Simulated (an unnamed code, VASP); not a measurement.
**TaS2: VASP beside the unnamed code**

Wanted: the spread between two codes on one cell, functional and k mesh. The cell is taken from a series of runs on this material, whose earlier steps may have relaxed, scaled, displaced or heated it; both programs get it as it stands.

Calculated with the unnamed code; plane waves, with VASP 6.6.1 beside it; LDA.

### 1. The starting structure

Symmetry: R3m, No. 160, trigonal system. Conventional cell: a = 3.273 Å, b = 3.273 Å, c = 17.747 Å, α = 90.00°, β = 90.00°, γ = 120.00°. Ta has 6 S at 2.44 to 2.45 Å nearest. Nearest to S lie 3 Ta at 2.45 Å. Nearest to S lie 3 Ta at 2.44 Å. Farther neighbours and most contacts between anions are not listed.

### 2. VASP: relaxation of cell and atoms, LDA

The relaxed volume is the usual yardstick between codes: in a stiff, nearly cubic crystal its relative difference is about their pressure difference at one cell divided by the bulk modulus.

Lines of VASP's logs that name or quote its potential files are left out.

Contents of INCAR:

```
SYSTEM = TaS2
PREC = Accurate
ENCUT = 500
EDIFF = 1E-07
NELM = 120
ISMEAR = 0
SIGMA = 0.1
LREAL = .FALSE.
ALGO = Normal
GGA = PW92
NBANDS = 17
LASPH = .TRUE.
LORBIT = 11
LWAVE = .FALSE.
LCHARG = .FALSE.
ISIF = 3
IBRION = 2
NSW = 80
EDIFFG = -0.005
GGA_COMPAT = .FALSE.
NELMIN = 4
KPAR = 2
```

Contents of POSCAR:

```
TaS2
1.0
    1.6364780000      0.9448210000      5.9158150000
   -1.6364780000      0.9448210000      5.9158150000
    0.0000000000     -1.8896420000      5.9158150000
Ta S
1 2
Direct
    0.8333601823      0.8333601823      0.8333601823
    0.4123863463      0.4123863463      0.4123863463
    0.5872534328      0.5872534328      0.5872534328
```

Contents of KPOINTS:

```
Automatic mesh
0
Gamma
9 9 9
0 0 0
```

PAW data sets: Ta_pv and S (LDA family, release 64).

On the command line:

```bash
$ mpirun -np 2 vasp_std
```

Numbers of over 12 decimals in the logs are rounded to 6 here.

What it wrote:

```text
[banner, memory and clock lines left out]
running    2 mpi-ranks, on    1 nodes
 distrk:  each k-point on    1 cores,    2 groups
 distr:  one band on    1 cores,    1 groups

 POSCAR found type information on POSCAR TaS
 POSCAR found :  2 types and       3 ions
|                                                                             |
|               ----> ADVICE to this user running VASP <----                  |
|                                                                             |
|     You enforced a specific xc type in the INCAR file but a different       |
|     [... a line on the potential file left out ...]
|     I HOPE YOU KNOW WHAT YOU ARE DOING!                                     |
|                                                                             |

 LDA part: xc-table for (Slater(with rela. corr.)+PW92), standard interpolation
 POSCAR, INCAR and KPOINTS ok, starting setup
 FFT: planning ... GRIDC
 FFT: planning ... GRID_SOFT
 FFT: planning ... GRID
 WAVECAR not read
 entering main loop
       N       E                     dE             d eps       ncg     rms          rms(c)
DAV:   1     0.145669853063E+03    0.14567E+03   -0.11793E+04  2890   0.121E+03
DAV:   2    -0.209435961478E+02   -0.16661E+03   -0.16407E+03  3737   0.297E+02
DAV:   3    -0.269436393815E+02   -0.60000E+01   -0.59565E+01  3897   0.551E+01
DAV:   4    -0.270052539131E+02   -0.61615E-01   -0.61574E-01  3673   0.603E+00
DAV:   5    -0.270063122491E+02   -0.10583E-02   -0.10583E-02  3703   0.774E-01    0.206E+01
DAV:   6    -0.257276167029E+02    0.12787E+01   -0.56823E+00  3411   0.145E+01    0.105E+01
DAV:   7    -0.255991921005E+02    0.12842E+00   -0.93532E-01  3106   0.530E+00    0.442E+00
DAV:   8    -0.255708614336E+02    0.28331E-01   -0.19984E-01  3652   0.280E+00    0.103E+00
DAV:   9    -0.255675086187E+02    0.33528E-02   -0.85858E-03  3562   0.690E-01    0.392E-01
DAV:  10    -0.255671490958E+02    0.35952E-03   -0.37545E-03  3181   0.383E-01    0.647E-02
DAV:  11    -0.255671543256E+02   -0.52297E-05   -0.32655E-04  3053   0.114E-01    0.364E-02
DAV:  12    -0.255671597020E+02   -0.53764E-05   -0.76316E-05  3413   0.611E-02    0.226E-02
DAV:  13    -0.255671536656E+02    0.60364E-05   -0.26457E-05  3232   0.334E-02    0.171E-03
DAV:  14    -0.255671537150E+02   -0.49340E-07   -0.13609E-06  3530   0.791E-03    0.243E-03
DAV:  15    -0.255671537163E+02   -0.13511E-08   -0.38109E-08  1500   0.143E-03
   1 F= -.25567154E+02 E0= -.25561833E+02  d E =-.255672E+02
[... from here on, the cycles between the ionic steps are left out ...]
   2 F= -.25567145E+02 E0= -.25561839E+02  d E =0.868764E-05
   3 F= -.25567165E+02 E0= -.25561850E+02  d E =-.109095E-04
   4 F= -.25567164E+02 E0= -.25561849E+02  d E =-.107402E-04
   5 F= -.25567165E+02 E0= -.25561849E+02  d E =-.108358E-04
   6 F= -.25567173E+02 E0= -.25561858E+02  d E =-.812099E-05
   7 F= -.25567177E+02 E0= -.25561864E+02  d E =-.128391E-04
   8 F= -.25567180E+02 E0= -.25561867E+02  d E =-.285805E-05
   9 F= -.25567186E+02 E0= -.25561872E+02  d E =-.827264E-05
  10 F= -.25567182E+02 E0= -.25561869E+02  d E =-.463175E-05
  11 F= -.25567186E+02 E0= -.25561873E+02  d E =-.873947E-05
  12 F= -.25567187E+02 E0= -.25561873E+02  d E =-.917486E-05
  13 F= -.25567194E+02 E0= -.25561877E+02  d E =-.717982E-05
 trial-energy change:   -0.000007  1 .order   -0.000007   -0.000008   -0.000006
 step:   0.9690(harm=  0.9690)  dis= 0.00094  next Energy=   -25.567200 (dE=-0.138E-04)
 bond charge predicted
       N       E                     dE             d eps       ncg     rms          rms(c)
DAV:   1    -0.255672545316E+02   -0.60778E-04   -0.40326E-03  2890   0.405E-01    0.502E-02
DAV:   2    -0.255672113381E+02    0.43194E-04   -0.44023E-04  3421   0.129E-01    0.290E-02
DAV:   3    -0.255672029269E+02    0.84112E-05   -0.28268E-05  3613   0.332E-02    0.119E-02
DAV:   4    -0.255671995874E+02    0.33395E-05   -0.12044E-05  3436   0.190E-02    0.486E-03
DAV:   5    -0.255671995516E+02    0.35844E-07   -0.87921E-07  3084   0.600E-03
  14 F= -.25567200E+02 E0= -.25561874E+02  d E =-.129855E-04
 curvature:  -1.70 expect dE=-0.441E-05 dE for cont linesearch -0.280E-07
 trial: gam= 0.22516 g(F)=  0.685E-06 g(S)=  0.192E-05 ort =-0.128E-05 (trialstep = 0.429E+00)
 search vector abs. value=  0.707E-05
 reached required accuracy - stopping structural energy minimisation
```

From OUTCAR (step 2):

```text
ion  position               nearest neighbor table
   1  0.833  0.833  0.833-   3 2.44   3 2.44   3 2.44   2 2.45   2 2.45   2 2.45
   2  0.412  0.412  0.412-   1 2.45   1 2.45   1 2.45
   3  0.587  0.587  0.587-   1 2.44   1 2.44   1 2.44

  LATTYP: Found a trigonal (rhomboedric) cell.
 ALAT       =     6.2102829308
 COS(alpha) =     0.8611238829

 Subroutine GETGRP returns: Found  6 space group operations
 (whereof  6 operations were pure point group operations)

The static configuration has the point symmetry C_3v.

 Found     85 irreducible k-points:

   k-points           NKPTS =     85   k-points in BZ     NKDIM =     85   number of bands    NBANDS=     17

   dimension x,y,z NGX =    48 NGY =   48 NGZ =   48
   dimension x,y,z NGXF=    96 NGYF=   96 NGZF=   96

   ENCUT  =  500.0 eV  36.75 Ry    6.06 a.u.  11.32 11.32 11.32*2*pi/ulx,y,z

   NELECT =      23.0000    total number of electrons

 k-points in reciprocal lattice and weights: Automatic mesh
   0.00000000  0.00000000  0.00000000       0.001
   0.11111111  0.00000000 -0.00000000       0.008
   0.22222222  0.00000000  0.00000000       0.008
   0.33333333  0.00000000  0.00000000       0.008
   0.44444444  0.00000000  0.00000000       0.008
   0.11111111  0.11111111 -0.00000000       0.008
   0.22222222  0.11111111  0.00000000       0.016
   0.33333333  0.11111111  0.00000000       0.016
   0.44444444  0.11111111  0.00000000       0.016
[...]
0.44444444  0.44444444  0.44444444       0.003
  -0.44444444  0.44444444  0.44444444       0.008

 average (electrostatic) potential at core
       1 -37.8839       2 -86.3905       3 -86.4120

 E-fermi :   5.0927

 k-point     1 :       0.0000    0.0000    0.0000
  band No.  band energies     occupation
    ...
      6      -1.4071      2.00000
      7       2.7103      2.00000
      8       2.7103      2.00000
      9       3.8389      2.00000
     10       3.8389      2.00000
     11       5.1473      0.43929
     12       5.6615      0.00000
     13       8.4199      0.00000
     14       8.4199      0.00000
     15       8.7705      0.00000
    ...

 k-point     2 :       0.1111    0.0000   -0.0000
  band No.  band energies     occupation
    ...
      7       2.1902      2.00000
      8       2.8865      2.00000
      9       3.3172      2.00000
     10       3.5408      2.00000
     11       5.0260      1.65448
     12       5.6641      0.00000
     13       8.2615      0.00000
     14       8.5643      0.00000
     15       8.6169      0.00000
     16       8.8430      0.00000
    ...

 k-point     3 :       0.2222    0.0000    0.0000
  band No.  band energies     occupation
    ...
      7       1.1887      2.00000
      8       2.3216      2.00000
      9       2.9345      2.00000
     10       3.3406      2.00000
     11       4.5834      2.00000
     12       5.2379      0.03998
     13       7.9351      0.00000
     14       8.5189      0.00000
     15       9.1023      0.00000
     16       9.5163      0.00000
    ...

  Total       -0.0046009     -0.0046009     -0.0087615      0.0000000     -0.0000000     -0.0000000
  in kB       -0.1346490     -0.1346490     -0.2564136      0.0000000     -0.0000000     -0.0000000
  external PRESSURE =      -0.1752372 kB  Pullay stress =       0.0000000 kB

  energy-cutoff  :      500.00
  volume of cell :       54.75
      direct lattice vectors                 reciprocal lattice vectors
     1.636061589  0.944580585  5.904148194     0.305611967  0.176445154  0.056457481
    -1.636061589  0.944580585  5.904148194    -0.305611967  0.176445154  0.056457481
    -0.000000000 -1.889161170  5.904148194     0.000000000 -0.352890308  0.056457481

 POSITION                                       TOTAL-FORCE (eV/Angst)
 -----------------------------------------------------------------------------------
     -0.00000      0.00000     14.76091         0.000000     -0.000000     -0.000706
     -0.00000      0.00000      7.30108        -0.000000     -0.000000      0.002946
     -0.00000      0.00000     10.40492         0.000000      0.000000     -0.002240
 -----------------------------------------------------------------------------------
    total drift:                                0.000000      0.000000      0.000103

  FREE ENERGIE OF THE ION-ELECTRON SYSTEM (eV)
  ---------------------------------------------------
  free  energy   TOTEN  =       -25.5671995516 eV

  energy  without entropy=      -25.5565483479  energy(sigma->0) =      -25.56187395

 reached required accuracy - stopping structural energy minimisation

 total charge
# of ion       s       p       d       tot
------------------------------------------
    1        0.305   6.228   2.395   8.927
    2        1.352   2.380   0.000   3.731
    3        1.352   2.380   0.000   3.732
--------------------------------------------------
tot          3.009  10.987   2.395  16.391

[... 3 further parts left out ...]
```

CONTCAR:

```
TaS2
   1.00000000000000
     1.6360615887946719    0.9445805848890786    5.9041481941636960
    -1.6360615887946719    0.9445805848890786    5.9041481941636960
    -0.0000000000000000   -1.8891611697781572    5.9041481941636960
  Ta              S
     1     2
Direct
     0.8333635513969165    0.8333635513969165    0.8333635513969165
     0.4122006293731887    0.4122006293731887    0.4122006293731887
     0.5874357806298932    0.5874357806298932    0.5874357806298932
```

The run keeps the 6 symmetry operations of its start, so it cannot find a distortion of lower symmetry.

### 3. The unnamed code: relaxation of cell and atoms, LDA

The unnamed code runs on its PAW soft_1 files.

The same cell, functional (in two slightly different forms), mesh and smearing now go to the unnamed code.

Contents of input.yaml:

```yaml
crystal:
  lattice:
    - [1.6364782505, 0.9448211584, 5.9158149714]
    - [-1.6364782505, 0.9448211584, 5.9158149714]
    - [0.0, -1.8896423169, 5.9158149714]
  atoms:
    - { symbol: Ta, position: [0.8333602077, 0.8333602077, 0.8333602077] }
    - { symbol: S, position: [0.4123863521, 0.4123863521, 0.4123863521] }
    - { symbol: S, position: [0.5872534402, 0.5872534402, 0.5872534402] }
kpoints:
  mp_grid: { grid: [9, 9, 9] }
hamiltonian:
  xc: lda
  pseudopotentials: { kind: paw, paw: { folder: soft_1 }, xc_functional: pbe }
scf:
  occupations: { method: gaussian, width: 0.1 }
output:
  forces: true
  stress: true
  eigenvalues: true
basis:
  ecutwfc: 260.0
relax:
  adjacent_minimum: "off"
  f_tol: 0.005
  max_steps: 80
  cell: { stress_tol: 0.05 }
```

On the command line:

```bash
$ dft run input.yaml --threads 4 --pin off --max-ram 15360MiB --backend cpu --events-out ev --progress --plain --runs-dir out
```

What it wrote:

```text
Warning: basis.ecutwfc = 260 eV is below the records' recommended 420 eV, and the density's cutoff is lower with it unless basis.ecutrho_ratio is high enough to keep the records' density cutoff: compare with a run at a higher cutoff
basis.fft_grid_basis auto: the FFT boxes are laid along the combinations [[1, 0, -1], [0, 1, -1], [0, 0, 1]] of the cell's own vectors, 3.273, 3.273 and 6.210 Å long. The dense box has 18×18×36 points. Along the cell's own vectors, as sized, it would have 36×36×36, 4.00 times as many. Of the 6 symmetry operations that the crystal satisfies within crystal.symmetry.tolerance (time reversal apart; of a slab, those that  [...]
Engine: dft, aarch64-unknown-linux-gnu
Pseudopotentials: kind: paw
Pseudopotential: Ta, paw, valence charge 13, recommended cutoff 420 eV (normal), soft_1/Ta.paw
Pseudopotential: S, paw, valence charge 6, recommended cutoff 420 eV (normal), soft_1/S.paw
Functional definition: SPW92
  exchange = slater_x
  correlation = pw_c
Crystal: 3 atoms, lattice volume = 54.881 Å³
Basis set: ecut = 260 eV, 525 PW (Γ), FFT grids on a1−a3, a2−a3, a3
Bands: 17, of which v1, the nominal top of the filled ones, is band 13 counted from 1 (12 counted from 0)
Symmetry: 6 space group operations
Space group: R3m (ITA 160), of the structure as read, at distance tolerance 3.8e-5 Å
k-points: 85 of 729 (time reversal used)
Non-local potential: Ta, projectors of the file, l = 0: 3, l = 1: 2, l = 2: 2, l = 3: 1
Non-local potential: S, projectors of the file, l = 0: 2, l = 1: 2, l = 2: 1
PAW form: soft (Blöchl's): semilocal exchange-correlation on the pseudo side does not see the compensation charge
PAW frozen core: Ta, regenerated for the run's functional, and the local potential with it (the file was generated under x = pbe(κ = 0.804, μ = 0.219515), c = pbe(β = 0.066725))
PAW frozen core: S, regenerated for the run's functional, and the local potential with it (the file was generated under x = pbe(κ = 0.804, μ = 0.219515), c = pbe(β = 0.066725))
PAW one-centre angular grid: Ta, 590 points (default); XC on 64 Gauss nodes
PAW one-centre angular grid: S, 110 points (default); XC on 64 Gauss nodes
Initial density: superposition of atomic densities (chi_scale 0.1, normalization cell, long waves kept (reshape's long-wave potential 0.09 eV rms))
Initial wavefunctions: pseudopotential atomic-orbital guess
Functional: x = slater, c = lda
SCF iter   1: F=—  HF=-11427.420481 eV  |F-HF|=—  |Δ(HF+E_count)|=         —  Δρ=7.11e-2  dr2=1.23e1  ethr=3.10e-3  ⟨swp⟩=5.8  Hψ=8327  notcnv=0
preconditioner: auto → Kerker (q_TF=auto, 2.393 Å⁻¹)  [metal: Δε(μ)=0.006 eV  Ē_g=8.559 eV  σ=0.100 eV  W_gap=0.03  n_scr=16 (ndim 8)  ℏωp=20.7 eV  f_vac=0.000  D(μ)=3.27/eV (n_scr^D=30)]
SCF iter   2: F=—  HF=-11426.246218 eV  |F-HF|=—  |Δ(HF+E_count)|=    1.17e0  Δρ=4.10e-2  dr2=4.77e0  ethr=3.10e-3  ⟨swp⟩=2.9  Hψ=2661  notcnv=0  defer=23
SCF iter   3: F=—  HF=-11425.446715 eV  |F-HF|=—  |Δ(HF+E_count)|=   8.00e-1  Δρ=9.28e-3  dr2=1.91e-1  ethr=3.10e-3  ⟨swp⟩=3.0  Hψ=2568  notcnv=0  defer=23
SCF iter   4: F=—  HF=-11425.407331 eV  |F-HF|=—  |Δ(HF+E_count)|=   3.94e-2  Δρ=2.87e-3  dr2=5.67e-3  ethr=7.65e-4  ⟨swp⟩=2.2  Hψ=2534  notcnv=0  defer=16
SCF iter   5: F=—  HF=-11425.406486 eV  |F-HF|=—  |Δ(HF+E_count)|=   8.45e-4  Δρ=1.00e-3  dr2=9.28e-4  ethr=2.27e-5  ⟨swp⟩=2.1  Hψ=1926  notcnv=0  defer=16
SCF iter   6: F=—  HF=-11425.406433 eV  |F-HF|=—  |Δ(HF+E_count)|=   5.28e-5  Δρ=2.79e-4  dr2=7.26e-5  ethr=3.71e-6  ⟨swp⟩=2.0  Hψ=2052  notcnv=0  defer=16
SCF iter   7: F=—  HF=-11425.406423 eV  |F-HF|=—  |Δ(HF+E_count)|=   9.80e-6  Δρ=4.04e-5  dr2=1.39e-6  ethr=2.90e-7  ⟨swp⟩=2.4  Hψ=2049  notcnv=0  defer=16
SCF iter   8: F=-11425.406423 eV  HF=-11425.406423 eV  |F-HF|=2.10e-8  |Δ(HF+E_count)|=   1.02e-7  Δρ=9.30e-6  dr2=8.66e-8  ethr=4.00e-10  ⟨swp⟩=8.5  Hψ=7689  notcnv=0
SCF 1 converged in 8 iterations: F = -11425.406423 eV  dr2 = 8.66e-8
  greatest PAW one-centre occupation: 0.999 electrons in one spin orbital (limit 2), on the Ta atom at site 0 (counted from 0), in its partial waves of l = 1
relax step   1: F+E_penalty+E_count = -11425.40642337 eV  Δ(F+E_penalty+E_count) = +0.000e0 eV  max|allowed force component| = 4.329e-4 eV/Å  Δτ_max = 0.0000 Å  P = -0.002 GPa  Ω = 54.881 Å³  (8 SCF iters, dr2 threshold 1.00e-7 eV, accepted)
Initial density: handed on by an earlier stage of this run
Initial wavefunctions: pseudopotential atomic-orbital guess (no wavefunctions were taken with the density)
iter 1 solved again at ethr=7.92e-7 eV; its pass at ethr=3.10e-3 eV (dr2=1.98e-4 eV) is discarded
SCF iter   1: F=—  HF=-11425.406424 eV  |F-HF|=—  |Δ(HF+E_count)|=         —  Δρ=9.24e-6  dr2=7.42e-8  ethr=7.92e-7  ⟨swp⟩=3.0  Hψ=12179  notcnv=0
eigensolver tolerance schedule: the retry pair's looser diagonalisation over-reported the residual by 2668.44 of it (diagonalisation noise at 2.14 of the residual, at the tolerance the schedule requests for it); recorded, not acted on — ethr = c·dr2/N_el stays at c = 1.0e-1
preconditioner: auto → Kerker (q_TF=auto, 2.393 Å⁻¹)  [metal: Δε(μ)=0.017 eV  Ē_g=8.933 eV  σ=0.100 eV  W_gap=0.10  n_scr=16 (ndim 8)  ℏωp=20.7 eV  f_vac=0.005  D(μ)=2.17/eV (n_scr^D=22)]
SCF iter   2: F=—  HF=-11425.406423 eV  |F-HF|=—  |Δ(HF+E_count)|=   8.91e-7  Δρ=6.43e-6  dr2=4.00e-8  ethr=2.97e-10  ⟨swp⟩=3.0  Hψ=2591  notcnv=0
SCF iter   3: F=—  HF=-11425.406423 eV  |F-HF|=—  |Δ(HF+E_count)|=   3.85e-9  Δρ=2.45e-6  dr2=4.73e-9  ethr=1.60e-10  ⟨swp⟩=2.4  Hψ=2135  notcnv=0
SCF iter   4: F=—  HF=-11425.406423 eV  |F-HF|=—  |Δ(HF+E_count)|=  2.96e-10  Δρ=1.23e-6  dr2=1.07e-9  ethr=1.89e-11  ⟨swp⟩=1.0  Hψ=1445  notcnv=0
SCF iter   5: F=—  HF=-11425.406423 eV  |F-HF|=—  |Δ(HF+E_count)|=  1.75e-10  Δρ=3.44e-7  dr2=9.25e-11  ethr=4.26e-12  ⟨swp⟩=2.4  Hψ=2131  notcnv=0
SCF iter   6: F=-11425.406423 eV  HF=-11425.406423 eV  |F-HF|=1.46e-11  |Δ(HF+E_count)|=  1.82e-11  Δρ=9.74e-8  dr2=1.44e-11  ethr=1.00e-12  ⟨swp⟩=7.1  Hψ=6889  notcnv=0
SCF 2 converged in 6 iterations: F = -11425.406423 eV  dr2 = 1.44e-11
relax step   2: F+E_penalty+E_count = -11425.40642340 eV  Δ(F+E_penalty+E_count) = -2.642e-8 eV  max|allowed force component| = 4.222e-4 eV/Å  Δτ_max = 0.0000 Å  P = -0.002 GPa  Ω = 54.881 Å³  stress off target by 4.18e-2 GPa  SCF on the basis re-selected at this cell (its energy is not comparable with the rows above)  (6 SCF iters)
basis re-selected at this cell: Δ(F+E_penalty+E_count) = -2.642e-8 eV, ΔP = +0.001 GPa vs the last step (what re-selecting the basis moved, of the pressure what is left beyond the Pulay correction that the steps carried, after the strain that the cell walked since its last selection, with what the two solves' SCF thresholds leave and, on support functions, any second-order correction that the steps lacked; it is no m [...]
SCF converged after 6 iterations
Free energy (F): -11425.406423 eV
Harris-Foulkes:  -11425.406423 eV  (|F-HF|=1.46e-11)
Internal energy: -11425.395588 eV  (E = F + TS)
E sigma→0 (E₀):  -11425.401006 eV
Entropy (-TS):   -0.010835 eV (-3.612 meV/atom)
Fermi energy:    10.103000 eV
--- Per-component energies (eV) ---
  E_band       = -176.923773
  E_kinetic    = 607.213141
  E_local      = -1363.603702  (includes V_loc(G=0)·N_el)
  E_nonlocal   = 65.261776
  E_hartree    = 521.792731
  E_xc         = -495.868717
  E_vxc        = -401.284282  (∫ρ·V_xc dr)
  E_paw        = -9211.425886  (= ΣΔE_a)
  E_vpaw       = -128.096868  (= ΣTr[D̂ρ^β])
  E_aug_tail   = 0.000805  (compensation charges beyond the density's cutoff)
  E_ewald      = -1549.331129
  E_core_change = 0.565392  (= ΣΔE_core)
  E_smearing   = -0.010835  (= −TS)
  E_closure    = 0.000000  (closes the sum)
  Σ components = -11425.406423   (vs F -11425.406423, Δ=0.00e0)
--- Forces (eV/Å), atoms counted from 1 ---
  atom   1  Ta     0.00000000    -0.00000000     0.00042339
  atom   2  S      0.00000000     0.00000000    -0.00029242
  atom   3  S      0.00000000     0.00000000    -0.00012750
  max |Σ_I F_I| component: 3.48e-6 eV/Å
--- Stress (GPa, compression-positive) ---
        0.018226       0.000000      -0.000000
        0.000000       0.018226       0.000000
       -0.000000       0.000000      -0.041808
  P = ⅓ Tr σ = -0.0018 GPa (-0.018 kbar)
--- Band table (eV; the first three rows and the last of 85) ---
  k-point 0: bands = [... 9 lower, 8.8463, 8.8463, 10.1348, 10.6834, 13.4488, 13.4488, 13.7792, 13.7792]
  k-point 1: bands = [... 9 lower, 8.3207, 8.5482, 10.0261, 10.6838, 13.2750, 13.5806, 13.6291, 13.8692]
  k-point 2: bands = [... 9 lower, 7.9437, 8.3399, 9.5929, 10.2559, 12.9581, 13.5360, 14.1091, 14.5529]
  k-point 84: bands = [... 9 lower, 7.8353, 8.6369, 8.8944, 11.3004, 13.3973, 13.5074, 13.7422, 14.0171]
--- Relaxed structure (1 steps of the walk, 1 accepted, 1 SCFs on fresh bases) ---
  F+E_penalty+E_count = -11425.40642340 eV   max|allowed force component| = 4.222e-4 eV/Å   (the final SCF, on the basis selected at the relaxed cell)
  cell:  # Å, volume = 54.8815 Å³
    - [1.636478, 0.944821, 5.915815]
    - [-1.636478, 0.944821, 5.915815]
    - [0.0, -1.889642, 5.915815]
  atoms:
    - { symbol: Ta, position: [0.833360, 0.833360, 0.8333602077] }
    - { symbol: S, position: [0.412386, 0.412386, 0.4123863521] }
    - { symbol: S, position: [0.5872534402, 0.5872534402, 0.587253] }
```

It took 3.2 s on 4 threads of Arm Neoverse V1, shared host; peak memory 0.35 GiB.

Reading the cycles: dr2 is the Hartree energy of the density residual (eV), the measure of convergence; HF is the Harris–Foulkes estimate of the energy, which meets the free energy F at convergence.

(Continued in part 2 of 2.)

[Lines on the potential files, build, host, timing and source positions are cut from VASP's logs without a mark.]

[Logs are printed without paths, hosts, clocks, repeated set-up lines and the standing remarks that a program may print on its own settings, such as how far it seeks lower states.]

[Hosts, paths, dates, database ids (printed as entryN), source tags and the programs' standing remarks are cut or masked in the printed files.]

[VASP runs that did not converge can be left out without a line of their own.]
